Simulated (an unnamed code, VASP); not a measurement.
# Al2O3 (R-3c) in two plane-wave programs, part 2 of 2

One calculation is typed for both programs; each brings its own data sets. How far apart do they land? The cell is taken from a series of runs on this material, whose earlier steps may have relaxed, scaled, displaced or heated it; both programs get it as it stands.

VASP 6.6.1 and the unnamed code.

So far: The structure; the unnamed code: single point, PBE0 form with 30 % exact exchange.

**3. VASP: single point, PBE0 form with 30 % exact exchange**

Level of this step: PBE0 form with an exact-exchange share of 0.3; plane waves and PAW (Al, O) (VASP).

The same cell, functional and mesh now go to VASP, with its own data sets.

Lines of VASP's logs that name or quote its potential files are left out.

The run reads the wave functions of an earlier VASP run, which isn't shown here.

INCAR

```
SYSTEM = Al2O3
PREC = Accurate
ENCUT = 520
EDIFF = 1E-06
NELM = 100
ISMEAR = 0
SIGMA = 0.01
LREAL = Auto
ALGO = Normal
LHFCALC = .TRUE.
AEXX = 0.3
GGA = PE
LASPH = .TRUE.
NBANDS = 93
PRECFOCK = Fast
LORBIT = 11
LWAVE = .FALSE.
LCHARG = .FALSE.
ISIF = 2
```

POSCAR

```
Al2O3
1.0
    4.8085600700      0.0000000000      0.0000000000
   -2.4042800350      4.1643351750      0.0000000000
    0.0000000000      0.0000000000     13.1248717600
Al O
12 18
Direct
    0.0000000000      0.0000000000      0.6479400000
    0.3333300000      0.6666700000      0.3146100000
    0.6666700000      0.3333300000      0.9812700000
    0.0000000000      0.0000000000      0.8520600000
    0.3333300000      0.6666700000      0.5187300000
    0.6666700000      0.3333300000      0.1853900000
    0.0000000000      0.0000000000      0.1479400000
    0.3333300000      0.6666700000      0.8146100000
    0.6666700000      0.3333300000      0.4812700000
    0.0000000000      0.0000000000      0.3520600000
    0.3333300000      0.6666700000      0.0187300000
    0.6666700000      0.3333300000      0.6853900000
    0.0275400000      0.6666700000      0.4166700000
    0.3608700000      0.3333300000      0.0833300000
    0.6942100000      0.0000000000      0.7500000000
    0.0275400000      0.3608700000      0.9166700000
    0.3608700000      0.0275400000      0.5833300000
    0.6942100000      0.6942100000      0.2500000000
    0.3057900000      0.3057900000      0.7500000000
    0.6391300000      0.9724600000      0.4166700000
    0.9724600000      0.6391300000      0.0833300000
    0.0000000000      0.6942100000      0.7500000000
    0.3333300000      0.3608700000      0.4166700000
    0.6666700000      0.0275400000      0.0833300000
    0.0000000000      0.3057900000      0.2500000000
    0.3333300000      0.9724600000      0.9166700000
    0.6666700000      0.6391300000      0.5833300000
    0.3057900000      0.0000000000      0.2500000000
    0.6391300000      0.6666700000      0.9166700000
    0.9724600000      0.3333300000      0.5833300000
```

KPOINTS

```
Automatic mesh
0
Gamma
2 2 1
0 0 0
```

The projector-augmented-wave data sets are Al and O (PBE family, release 64).

The run is started by

```sh
> export OMP_NUM_THREADS=3
> mpirun -np 1 vasp_std
```

Numbers of over 12 decimals in the logs are rounded to 6 here.

The program printed:

```text
[banner, memory and clock lines left out]
running    1 mpi-ranks, on    1 nodes
 distrk:  each k-point on    1 cores,    1 groups
 distr:  one band on    1 cores,    1 groups
 Offloading initialized ...    1 GPUs detected
 POSCAR found type information on POSCAR AlO
 POSCAR found :  2 types and      30 ions
 LDA part: xc-table for (Slater+PW92), standard interpolation
 found WAVECAR, reading the header
 POSCAR, INCAR and KPOINTS ok, starting setup
 FFT: planning ... GRIDC
 FFT: planning ... GRID_SOFT
 FFT: planning ... GRID
 reading WAVECAR
 the WAVECAR file was read successfully
 initial charge from wavefunction
 entering main loop
       N       E                     dE             d eps       ncg     rms          rms(c)
DAV:   1    -0.296834663405E+03   -0.29683E+03   -0.91157E+00   708   0.102E+01    0.316E+01
DAV:   2    -0.296946821136E+03   -0.11216E+00   -0.33042E-01   748   0.185E+00    0.254E+01
DAV:   3    -0.296929754340E+03    0.17067E-01   -0.15708E-02   639   0.408E-01    0.165E+01
DAV:   4    -0.296924183320E+03    0.55710E-02   -0.49838E-03   644   0.218E-01    0.100E+01
DAV:   5    -0.296922461649E+03    0.17217E-02   -0.79815E-04   642   0.998E-02    0.598E+00
DAV:   6    -0.296921824335E+03    0.63731E-03   -0.23322E-04   629   0.689E-02    0.353E+00
DAV:   7    -0.296921619049E+03    0.20529E-03   -0.91035E-05   629   0.436E-02    0.206E+00
DAV:   8    -0.296921553011E+03    0.66037E-04   -0.24771E-05   639   0.216E-02    0.120E+00
DAV:   9    -0.296921531740E+03    0.21271E-04   -0.84517E-06   642   0.114E-02    0.692E-01
DAV:  10    -0.296921525444E+03    0.62960E-05   -0.28412E-06   477   0.677E-03    0.403E-01
DAV:  11    -0.296921523819E+03    0.16252E-05   -0.11691E-06   405   0.483E-03    0.235E-01
DAV:  12    -0.296921523589E+03    0.22936E-06   -0.41952E-07   354   0.290E-03
   1 F= -.29692152E+03 E0= -.29692152E+03  d E =-.141106E-30
```

Hardware: 1 × NVIDIA H100 80GB HBM3 (shared with other runs) with 1 MPI rank × 3 threads of AMD EPYC 7R13 (Zen 3), shared host.

OUTCAR, selected parts (step 3):

```text
ion  position               nearest neighbor table
   1  0.000  0.000  0.648-  27 1.88  30 1.88  17 1.88  19 1.99  22 1.99  15 1.99   4 2.68  12 2.82
                            12 2.82  12 2.82   5 3.25   5 3.25   5 3.25
   2  0.333  0.667  0.315-  28 1.88  25 1.88  18 1.88  13 1.99  20 1.99  23 1.99   5 2.68  10 2.82
                            10 2.82  10 2.82   6 3.25   6 3.25   6 3.25
   3  0.667  0.333  0.981-  16 1.88  26 1.88  29 1.88  24 1.99  21 1.99  14 1.99   6 2.68  11 2.82
                            11 2.82  11 2.82   4 3.25   4 3.25   4 3.25
   4  0.000  0.000  0.852-  16 1.88  29 1.88  26 1.88  19 1.99  22 1.99  15 1.99   1 2.68   8 2.82
                             8 2.82   8 2.82   3 3.25   3 3.25   3 3.25
   5  0.333  0.667  0.519-  17 1.88  30 1.88  27 1.88  13 1.99  20 1.99  23 1.99   2 2.68   9 2.82
                             9 2.82   9 2.82   1 3.25   1 3.25   1 3.25
   6  0.667  0.333  0.185-  25 1.88  28 1.88  18 1.88  24 1.99  21 1.99  14 1.99   3 2.68   7 2.82
                             7 2.82   7 2.82   2 3.25   2 3.25   2 3.25
   7  0.000  0.000  0.148-  21 1.88  14 1.88  24 1.88  18 1.99  25 1.99  28 1.99  10 2.68   6 2.82
                             6 2.82   6 2.82  11 3.25  11 3.25  11 3.25
   8  0.333  0.667  0.815-  22 1.88  15 1.88  19 1.88  26 1.99  16 1.99  29 1.99  11 2.68   4 2.82
                             4 2.82   4 2.82  12 3.25  12 3.25  12 3.25
   9  0.667  0.333  0.481-  20 1.88  13 1.88  23 1.88  30 1.99  17 1.99  27 1.99  12 2.68   5 2.82
                             5 2.82   5 2.82  10 3.25  10 3.25  10 3.25
  10  0.000  0.000  0.352-  23 1.88  13 1.88  20 1.88  18 1.99  25 1.99  28 1.99   7 2.68   2 2.82
                             2 2.82   2 2.82   9 3.25   9 3.25   9 3.25
  11  0.333  0.667  0.019-  21 1.88  24 1.88  14 1.88  26 1.99  16 1.99  29 1.99   8 2.68   3 2.82
                             3 2.82   3 2.82   7 3.25   7 3.25   7 3.25
  12  0.667  0.333  0.685-  15 1.88  22 1.88  19 1.88  30 1.99  17 1.99  27 1.99   9 2.68   1 2.82
                             1 2.82   1 2.82   8 3.25   8 3.25   8 3.25
  13  0.028  0.667  0.417-   9 1.88  10 1.88   5 1.99   2 1.99
  14  0.361  0.333  0.083-  11 1.88   7 1.88   3 1.99   6 1.99
  15  0.694  0.000  0.750-  12 1.88   8 1.88   1 1.99   4 1.99
  16  0.028  0.361  0.917-   3 1.88   4 1.88  11 1.99   8 1.99
  17  0.361  0.028  0.583-   5 1.88   1 1.88   9 1.99  12 1.99
  18  0.694  0.694  0.250-   6 1.88   2 1.88   7 1.99  10 1.99
  19  0.306  0.306  0.750-   8 1.88  12 1.88   1 1.99   4 1.99
  20  0.639  0.972  0.417-   9 1.88  10 1.88   5 1.99   2 1.99
  21  0.972  0.639  0.083-  11 1.88   7 1.88   3 1.99   6 1.99
  22  0.000  0.694  0.750-   8 1.88  12 1.88   1 1.99   4 1.99
  23  0.333  0.361  0.417-   9 1.88  10 1.88   5 1.99   2 1.99
  24  0.667  0.028  0.083-  11 1.88   7 1.88   3 1.99   6 1.99
  25  0.000  0.306  0.250-   6 1.88   2 1.88   7 1.99  10 1.99
  26  0.333  0.972  0.917-   3 1.88   4 1.88  11 1.99   8 1.99
  27  0.667  0.639  0.583-   5 1.88   1 1.88   9 1.99  12 1.99
  28  0.306  0.000  0.250-   2 1.88   6 1.88   7 1.99  10 1.99
  29  0.639  0.667  0.917-   3 1.88   4 1.88  11 1.99   8 1.99
  30  0.972  0.333  0.583-   5 1.88   1 1.88   9 1.99  12 1.99

  LATTYP: Found a hexagonal cell.
 ALAT       =     4.8085600700
 C/A-ratio  =     2.7294806697

 Subroutine GETGRP returns: Found  4 space group operations
 (whereof  2 operations were pure point group operations)

The static configuration has the point symmetry S_2 .
 The point group associated with its full space group is C_2h.

 Found      3 irreducible k-points:

   k-points           NKPTS =      3   k-points in BZ     NKDIM =      4   number of bands    NBANDS=     93

   dimension x,y,z NGX =    36 NGY =   36 NGZ =   98
   dimension x,y,z NGXF=    72 NGYF=   72 NGZF=  196

   ENCUT  =  520.0 eV  38.22 Ry    6.18 a.u.   8.94  8.94 24.40*2*pi/ulx,y,z

   NELECT =     144.0000    total number of electrons

 k-points in reciprocal lattice and weights: Automatic mesh
   0.00000000  0.00000000  0.00000000       0.250
   0.50000000  0.00000000  0.00000000       0.500
   0.50000000  0.50000000  0.00000000       0.250

  exchange ACFDT corr.  =         0.00000000  see jH, gK, PRB 81, 115126

 average (electrostatic) potential at core
       1 -66.8012       2 -66.8014       3 -66.8010       4 -66.8012       5 -66.8010
       6 -66.8014       7 -66.8012       8 -66.8014       9 -66.8010      10 -66.8012
      11 -66.8010      12 -66.8014      13 -59.4862      14 -59.4859      15 -59.4862
      16 -59.4861      17 -59.4861      18 -59.4861      19 -59.4861      20 -59.4861
      21 -59.4861      22 -59.4862      23 -59.4859      24 -59.4862      25 -59.4862
      26 -59.4862      27 -59.4859      28 -59.4862      29 -59.4859      30 -59.4862

 E-fermi :   3.8575

 k-point     1 :       0.0000    0.0000    0.0000
  band No.  band energies     occupation
    ...
     68       3.5533      2.00000
     69       3.5533      2.00000
     70       3.7147      2.00000
     71       3.7148      2.00000
     72       3.7772      2.00000
     73      12.7741      0.00000
     74      14.3915      0.00000
     75      14.3918      0.00000
     76      15.9025      0.00000
     77      15.9122      0.00000
    ...

 k-point     2 :       0.5000    0.0000    0.0000
  band No.  band energies     occupation
    ...
     68       3.3220      2.00000
     69       3.3221      2.00000
     70       3.4208      2.00000
     71       3.4209      2.00000
     72       3.4684      2.00000
     73      16.0019      0.00000
     74      16.0019      0.00000
     75      16.2154      0.00000
     76      16.2155      0.00000
     77      16.4930      0.00000
    ...

 k-point     3 :       0.5000    0.5000    0.0000
  band No.  band energies     occupation
    ...
     68       3.3220      2.00000
     69       3.3221      2.00000
     70       3.4208      2.00000
     71       3.4209      2.00000
     72       3.4684      2.00000
     73      16.0019      0.00000
     74      16.0020      0.00000
     75      16.2154      0.00000
     76      16.2156      0.00000
     77      16.4930      0.00000
    ...

  Total      -16.4902474    -16.4751574    -16.0818599      0.0130683      0.0000129     -0.0000223
  in kB     -100.5268239   -100.4348331    -98.0372376      0.0796663      0.0000785     -0.0001360
  external PRESSURE =     -99.6662982 kB  Pullay stress =       0.0000000 kB

  energy-cutoff  :      520.00
  volume of cell :      262.82
      direct lattice vectors                 reciprocal lattice vectors
     4.808560070  0.000000000  0.000000000     0.207962464  0.120067185 -0.000000000
    -2.404280035  4.164335175  0.000000000     0.000000000  0.240134369  0.000000000
     0.000000000  0.000000000 13.124871760     0.000000000 -0.000000000  0.076191221

 POSITION                                       TOTAL-FORCE (eV/Angst)
 -----------------------------------------------------------------------------------
      0.00000      0.00000      8.50413         0.000071     -0.000075      0.000980
     -0.00002      2.77624      4.12922         0.000566     -0.000320     -0.001409
      2.40430      1.38810     12.87904        -0.000636      0.000413      0.003013
      0.00000      0.00000     11.18318        -0.000101      0.000024     -0.000980
     -0.00002      2.77624      6.80826         0.000676     -0.000344     -0.003013
      2.40430      1.38810      2.43322        -0.000560      0.000330      0.001409
      0.00000      0.00000      1.94169         0.000101     -0.000024      0.000980
     -0.00002      2.77624     10.69165         0.000560     -0.000330     -0.001409
      2.40430      1.38810      6.31661        -0.000676      0.000344      0.003013
      0.00000      0.00000      4.62074        -0.000071      0.000075     -0.000980
     -0.00002      2.77624      0.24583         0.000636     -0.000413     -0.003013
      2.40430      1.38810      8.99566        -0.000566      0.000320      0.001409
     -1.47043      2.77624      5.46874        -0.006421     -0.000096      0.002748
      0.93385      1.38810      1.09370        -0.006531      0.000121     -0.002785
      3.33815      0.00000      9.84365        -0.005549      0.000022      0.000018
     -0.73520      1.50278     12.03118        -0.003354     -0.005586      0.002733
      1.66905      0.11469      7.65613        -0.003161     -0.005697     -0.002733
      1.66908      2.89092      3.28122        -0.002765     -0.004790      0.000000
      0.73520      1.27341      9.84365         0.002765      0.004790      0.000000
      0.73523      4.04965      5.46874         0.003161      0.005697      0.002733
      3.13948      2.66155      1.09370         0.003354      0.005586     -0.002733
     -1.66908      2.89092      9.84365         0.002794     -0.004795     -0.000018
      0.73520      1.50278      5.46874         0.003370     -0.005595      0.002785
      3.13951      0.11469      1.09370         0.003127     -0.005609     -0.002748
     -0.73520      1.27341      3.28122        -0.002794      0.004795      0.000018
     -0.73523      4.04965     12.03118        -0.003127      0.005609      0.002748
      1.66908      2.66155      7.65613        -0.003370      0.005595     -0.002785
      1.47041      0.00000      3.28122         0.005549     -0.000022     -0.000018
      1.47043      2.77624     12.03118         0.006531     -0.000121      0.002785
      3.87471      1.38810      7.65613         0.006421      0.000096     -0.002748
 -----------------------------------------------------------------------------------
    total drift:                               -0.000007      0.000007     -0.000003

  FREE ENERGIE OF THE ION-ELECTRON SYSTEM (eV)
  ---------------------------------------------------
  free  energy   TOTEN  =      -296.9215235892 eV

  energy  without entropy=     -296.9215235892  energy(sigma->0) =     -296.92152359

 total charge
# of ion       s       p       d       tot
------------------------------------------
    1        0.354   0.394   0.000   0.748
    2        0.354   0.394   0.000   0.748
    3        0.354   0.394   0.000   0.748
    4        0.354   0.394   0.000   0.748
    5        0.354   0.394   0.000   0.748
    6        0.354   0.394   0.000   0.748
    7        0.354   0.394   0.000   0.748
    8        0.354   0.394   0.000   0.748
    9        0.354   0.394   0.000   0.748
   10        0.354   0.394   0.000   0.748
   11        0.354   0.394   0.000   0.748
   12        0.354   0.394   0.000   0.748
   13        1.552   3.655   0.000   5.207
   14        1.552   3.655   0.000   5.207
   15        1.552   3.655   0.000   5.207
   16        1.552   3.655   0.000   5.207
   17        1.552   3.655   0.000   5.207
   18        1.552   3.655   0.000   5.207
   19        1.552   3.655   0.000   5.207
   20        1.552   3.655   0.000   5.207
   21        1.552   3.655   0.000   5.207
   22        1.552   3.655   0.000   5.207
   23        1.552   3.655   0.000   5.207
   24        1.552   3.655   0.000   5.207
   25        1.552   3.655   0.000   5.207
   26        1.552   3.655   0.000   5.207
   27        1.552   3.655   0.000   5.207
   28        1.552   3.655   0.000   5.207
   29        1.552   3.655   0.000   5.207
   30        1.552   3.655   0.000   5.207
--------------------------------------------------
tot         32.190  70.510   0.000 102.700
```

The run ends at a pressure of -9.97 GPa, with forces up to 0.0071 eV/Å.

**4. Differences**

Known differences besides the potentials themselves: exact exchange at q = 0 is treated differently, which shows on coarse meshes; VASP keeps PBE cores, the unnamed code makes them for the functional; fixed occupations in the unnamed code, narrow Gaussian smearing in VASP; the cutoff is 420 eV in the unnamed code and 520 eV in VASP (PREC = Accurate, projectors in real space); VASP takes a coarser grid for exact exchange (PRECFOCK = Fast). Total energies have different zeros and are not compared.

Compared:

```
              quantity  unnamed  VASP  difference
gap on the k mesh (eV)   8.992  8.997      -0.005
```

The largest component of a force difference here is 19 meV/Å. A gap on the mesh is an upper bound, since the band edges may lie between its points. VASP's last cycles still show a density residual of 2e-02, so its state may not be settled.

**5. Outcome**

```json
{
  "difference in gap on the k mesh (single point, PBE0 form with 30 % exact exchange)": "-0.0047 eV",
  "r.m.s. force difference (single point, PBE0 form with 30 % exact exchange)": "6.8 meV/Å"
}
```

What this shows: The r.m.s. force difference is 6.8 meV/Å (single point, PBE0 form with 30 % exact exchange), within the 12 meV/Å picked in this series as the mark of a large difference. Such differences can come from data sets, numerical settings and the points named under the comparisons, not from the functional's error against experiment.

[Lines on the potential files, build, host, timing and source positions are cut from VASP's logs without a mark.]

[Logs are printed without paths, hosts, clocks, repeated set-up lines and the standing remarks that a program may print on its own settings, such as how far it seeks lower states.]

[Hosts, paths, dates, database ids (printed as entryN), source tags and the programs' standing remarks are cut or masked in the printed files.]

[VASP runs that did not converge can be left out without a line of their own.]
